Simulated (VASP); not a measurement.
# La3Ga (Pm-3m) in VASP: further runs

Runs on La3Ga. Level: PBEsol. Tasks: single point.

Everything below comes from runs of VASP 6.6.1. Logs are shortened: lines on timing, memory, paths and dates and some standing lists are left out, and cuts for length are marked.

### Step 1. The structure

Symmetry: Pm-3m, No. 221, cubic system. Conventional cell: a = 4.725 Å, b = 4.725 Å, c = 4.725 Å, α = 90.00°, β = 90.00°, γ = 90.00°. Around La (site symmetry 4/mmm) lie 8 La at 3.34 Å and 4 Ga at 3.34 Å. Around Ga (site symmetry m-3m) lie 12 La at 3.34 Å.

The cell comes from a database or a generator and needn't be the stable form of this composition.

### Step 2. Single point, PBEsol

Contents of INCAR:

```
SYSTEM = La3Ga
  PREC = Accurate
  ENCUT = 520
  EDIFF = 1E-7
  ISMEAR = 0
  SIGMA = 0.05
  LREAL = .FALSE.
  LASPH = .TRUE.
  NELM = 100
  ALGO = Normal
  ISIF = 2
  LWAVE = .FALSE.
  LCHARG = .FALSE.
  GGA = PS
  NBANDS = 31
```

Contents of KPOINTS:

```
regular mesh
0
G
  5 5 5
  0 0 0
```

Contents of POSCAR:

```
La3Ga
1.0
    4.7249916122      0.0000000000      0.0000000000
    0.0000000000      4.7249916122      0.0000000000
    0.0000000000      0.0000000000      4.7249916122
La Ga
3 1
Direct
    0.0000000000      0.5000000000      0.5000000000
    0.5000000000      0.5000000000      0.0000000000
    0.5000000000      0.0000000000      0.5000000000
    0.0000000000      0.0000000000      0.0000000000
```

Potentials or basis: VASP PAW PBE potentials, release 64 (La, Ga_d).

Run with:

```console
> cat potpaw_PBE.64/La/POTCAR potpaw_PBE.64/Ga_d/POTCAR > POTCAR
> mpirun -np 1 vasp_std > vasp.out
```

OUTCAR:

```text
SYSTEM = La3Ga
   PREC = Accurate
   ENCUT = 520
   EDIFF = 1E-7
   ISMEAR = 0
   LREAL = .FALSE.
   LASPH = .TRUE.
   NELM = 100
   ISIF = 2
   GGA = PS

 ion  position               nearest neighbor table
   1  0.000  0.500  0.500-   2 3.34   3 3.34   2 3.34   3 3.34   2 3.34   3 3.34   2 3.34   3 3.34

   2  0.500  0.500  0.000-   1 3.34   3 3.34   1 3.34   3 3.34   3 3.34   3 3.34   1 3.34   1 3.34

   3  0.500  0.000  0.500-   1 3.34   2 3.34   2 3.34   1 3.34   2 3.34   2 3.34   1 3.34   1 3.34

   4  0.000  0.000  0.000-

  LATTYP: Found a simple cubic cell.
 ALAT       =     4.7249916122

  Lattice vectors:

 A1 = (   4.7249916122,   0.0000000000,   0.0000000000)
 A2 = (   0.0000000000,   4.7249916122,   0.0000000000)
 A3 = (   0.0000000000,   0.0000000000,   4.7249916122)

Analysis of symmetry for initial positions (statically):
=====================================================================
 Subroutine PRICEL returns:
 Original cell was already a primitive cell.

 Routine SETGRP: Setting up the symmetry group for a
 simple cubic supercell.

 Subroutine GETGRP returns: Found 48 space group operations
 (whereof 48 operations were pure point group operations)
 out of a pool of 48 trial point group operations.

The static configuration has the point symmetry O_h .

Analysis of symmetry for dynamics (positions and initial velocities):
=====================================================================
 Subroutine PRICEL returns:
 Original cell was already a primitive cell.

 Routine SETGRP: Setting up the symmetry group for a
 simple cubic supercell.

 Subroutine GETGRP returns: Found 48 space group operations
 (whereof 48 operations were pure point group operations)
 out of a pool of 48 trial point group operations.

The dynamic configuration has the point symmetry O_h .

 Subroutine INISYM returns: Found 48 space group operations
 (whereof 48 operations are pure point group operations),
 and found     1 'primitive' translations

----------------------------------------------------------------------------------------

                                     Primitive cell

  volume of cell :     105.4880

  direct lattice vectors                    reciprocal lattice vectors
[... 74 lines left out ...]
   ENCUT  =  520.0 eV  38.22 Ry    6.18 a.u.   8.79  8.79  8.79*2*pi/ulx,y,z
   NELM   =    100;   NELMIN=  2; NELMDL= -5     # of ELM steps
   EDIFF  = 0.1E-06   stopping-criterion for ELM
   LREAL  =      F    real-space projection
   EDIFFG = 0.1E-05   stopping-criterion for IOM
   NSW    =      0    number of steps for IOM
   IBRION =     -1    ionic relax: 0-MD 1-quasi-New 2-CG
   NFREE  =      0    steps in history (QN), initial steepest desc. (CG)
   ISIF   =      2    stress and relaxation
   ISYM   =      2    0-nonsym 1-usesym 2-fastsym
   POTIM  = 0.5000    time-step for ionic-motion
   TEBEG  =    0.0;   TEEND  =   0.0 temperature during run
   PSTRESS=    0.0 pullay stress
   NELECT =      46.0000    total number of electrons
   NUPDOWN=      -1.0000    fix difference up-down
   EMIN   =  10.00;   EMAX   =-10.00  energy-range for DOS
   EFERMI =   0.00;   METHOD = LEGACY
   ISMEAR =     0;   SIGMA  =   0.05  broadening in eV -4-tet -1-fermi 0-gaus
   EFERMI_NEDOS =   21; number of points for ismear=-14 and -15
   IALGO  =     38    algorithm
   IMIX   =      4    mixing-type and parameters
     AMIX     =   0.40;   BMIX     =  1.00
     AMIX_MAG =   1.60;   BMIX_MAG =  1.00
  volume/ion in A,a.u.               =      26.37       177.97
  Fermi-wavevector in a.u.,A,eV,Ry     =   1.241442  2.345985 20.969000  1.541178
  Thomas-Fermi vector in A             =   2.375839
   LORBIT       =      0    0 simple, 1 ext, 2 COOP (PROOUT), +10 PAW based schemes
   GGA     = PS    functional components
   LHFCALC =     F    Hartree Fock is set to
   AEXX    =    0.0000 exact exchange contribution
   IVDW    =     0    specifies the selected vdW correction
   LEPSILON=     F    determine dielectric tensor
   LRPA    =     F    only Hartree local field effects (RPA)
 non-spin polarized calculation
 Gauss-broadening in eV      SIGMA  =   0.05
  energy-cutoff  :      520.00
  volume of cell :      105.49
 maximum number of plane-waves:      2897
 NGX is ok and might be reduce to    36
   NGX = 17   NGY = 17   NGZ = 17

 number of electron      45.9999991 magnetization

 Free energy of the ion-electron system (eV)
  ---------------------------------------------------
  ext. energy  EPLUGINS =         0.00000000
  ---------------------------------------------------
  free energy    TOTEN  =       -20.43215945 eV

  energy without entropy =      -20.41570369  energy(sigma->0) =      -20.42393157

 E-fermi :   9.4117     XC(G=0): -10.8241

 val. band max:        9.3711229939   @ k =   0.4000   0.4000   0.2000
 cond. band min:       9.4304119037   @ k =   0.4000   0.2000   0.2000
 fundamental gap:      0.0592889098
 Fermi energy:         9.4117035917

 k-point     1 :       0.0000    0.0000    0.0000
  band No.  band energies     occupation
      1     -23.3534      2.00000
      2     -22.6652      2.00000
      3     -22.6652      2.00000
      4      -7.9463      2.00000
      5      -7.9463      2.00000
      6      -7.9463      2.00000
[... 329 lines left out ...]
     30      11.4506      0.00000
     31      11.4984      0.00000

------------------------ aborting loop because EDIFF is reached ----------------------------------------

  FORCE on cell =-STRESS in cart. coord.  units (eV):
  Direction    XX          YY          ZZ          XY          YZ          ZX
  --------------------------------------------------------------------------------------
  -------------------------------------------------------------------------------------
  Total        2.5718195      2.5718195      2.5718195     -0.0000000     -0.0000000     -0.0000000
  in kB       39.0614130     39.0614130     39.0614130     -0.0000000     -0.0000000     -0.0000000
  external PRESSURE =      39.0614130 kB  Pullay stress =       0.0000000 kB

 VOLUME and BASIS-vectors are now :
 -----------------------------------------------------------------------------
  energy-cutoff  :      520.00
  volume of cell :      105.49
      direct lattice vectors                 reciprocal lattice vectors
     4.724991612  0.000000000  0.000000000     0.211640587  0.000000000  0.000000000
     0.000000000  4.724991612  0.000000000     0.000000000  0.211640587  0.000000000
     0.000000000  0.000000000  4.724991612     0.000000000  0.000000000  0.211640587

 POSITION                                       TOTAL-FORCE (eV/Angst)
 -----------------------------------------------------------------------------------
      0.00000      2.36250      2.36250         0.000000      0.000000      0.000000
      2.36250      2.36250      0.00000         0.000000      0.000000      0.000000
      2.36250      0.00000      2.36250         0.000000      0.000000      0.000000
      0.00000      0.00000      0.00000         0.000000      0.000000      0.000000
 -----------------------------------------------------------------------------------
    total drift:                               -0.000000      0.000000      0.000000

  FREE ENERGIE OF THE ION-ELECTRON SYSTEM (eV)
  ---------------------------------------------------
  free  energy   TOTEN  =       -20.4321594534 eV

  energy  without entropy=      -20.4157036931  energy(sigma->0) =      -20.42393157
```

OSZICAR:

```text
N       E                     dE             d eps       ncg     rms          rms(c)
DAV:   1     0.532209178860E+03    0.53221E+03   -0.17019E+04   660   0.236E+03
DAV:   2     0.936540789550E+02   -0.43856E+03   -0.42224E+03   948   0.460E+02
DAV:   3    -0.716132876990E+01   -0.10082E+03   -0.97102E+02   967   0.242E+02
DAV:   4    -0.189209950841E+02   -0.11760E+02   -0.11244E+02  1176   0.793E+01
DAV:   5    -0.205657212783E+02   -0.16447E+01   -0.15954E+01  1216   0.294E+01    0.641E+00
DAV:   6    -0.204469476330E+02    0.11877E+00   -0.36553E+00  1096   0.150E+01    0.315E+00
DAV:   7    -0.204294126866E+02    0.17535E-01   -0.66557E-01  1240   0.644E+00    0.110E+00
DAV:   8    -0.204288772379E+02    0.53545E-03   -0.10938E-01  1232   0.248E+00    0.299E-01
DAV:   9    -0.204306432944E+02   -0.17661E-02   -0.21551E-02  1240   0.116E+00    0.180E-01
DAV:  10    -0.204318353903E+02   -0.11921E-02   -0.92790E-03  1216   0.674E-01    0.507E-02
DAV:  11    -0.204319711774E+02   -0.13579E-03   -0.18419E-03  1216   0.343E-01    0.423E-02
DAV:  12    -0.204321340881E+02   -0.16291E-03   -0.14097E-03  1128   0.211E-01    0.204E-02
DAV:  13    -0.204321546012E+02   -0.20513E-04   -0.27575E-04  1240   0.105E-01    0.342E-03
DAV:  14    -0.204321571193E+02   -0.25181E-05   -0.34389E-05  1144   0.398E-02    0.555E-03
DAV:  15    -0.204321593979E+02   -0.22786E-05   -0.32166E-05  1080   0.339E-02    0.504E-03
DAV:  16    -0.204321589203E+02    0.47762E-06   -0.94105E-06  1072   0.233E-02    0.405E-03
DAV:  17    -0.204321595228E+02   -0.60254E-06   -0.15946E-06   936   0.103E-02    0.364E-04
DAV:  18    -0.204321594534E+02    0.69407E-07   -0.17795E-07   680   0.486E-03
   1 F= -.20432159E+02 E0= -.20423932E+02  d E =-.164558E-01
```

stdout:

```text
POSCAR found type information on POSCAR LaGa
 POSCAR found :  2 types and       4 ions
 scaLAPACK will be used
 -----------------------------------------------------------------------------
|                                                                             |
|                                                                             |
|     You enforced a specific xc type in the INCAR file but a different       |
|     I HOPE YOU KNOW WHAT YOU ARE DOING!                                     |
|                                                                             |
 -----------------------------------------------------------------------------

 LDA part: xc-table for (Slater+PW92), standard interpolation
 POSCAR, INCAR and KPOINTS ok, starting setup
 FFT: planning ... GRIDC
 FFT: planning ... GRID_SOFT
 FFT: planning ... GRID
 WAVECAR not read
 entering main loop
```

Run time: 1.7 min. Hardware: 1 thread of Intel Xeon 8259CL, shared host; peak memory 0.22 GiB.

What came out:

```yaml
Free_energy: -20.4322 eV
Pressure: 3.9 GPa
Band_gap_on_the_k_mesh: none (metal or under the smearing width)
```

Caveat: the PAW data sets were made with another functional, which shifts forces and pressure a little. The run has no spin-orbit coupling, so splittings on La are missing.

(Part 1 of 2 ends here.)
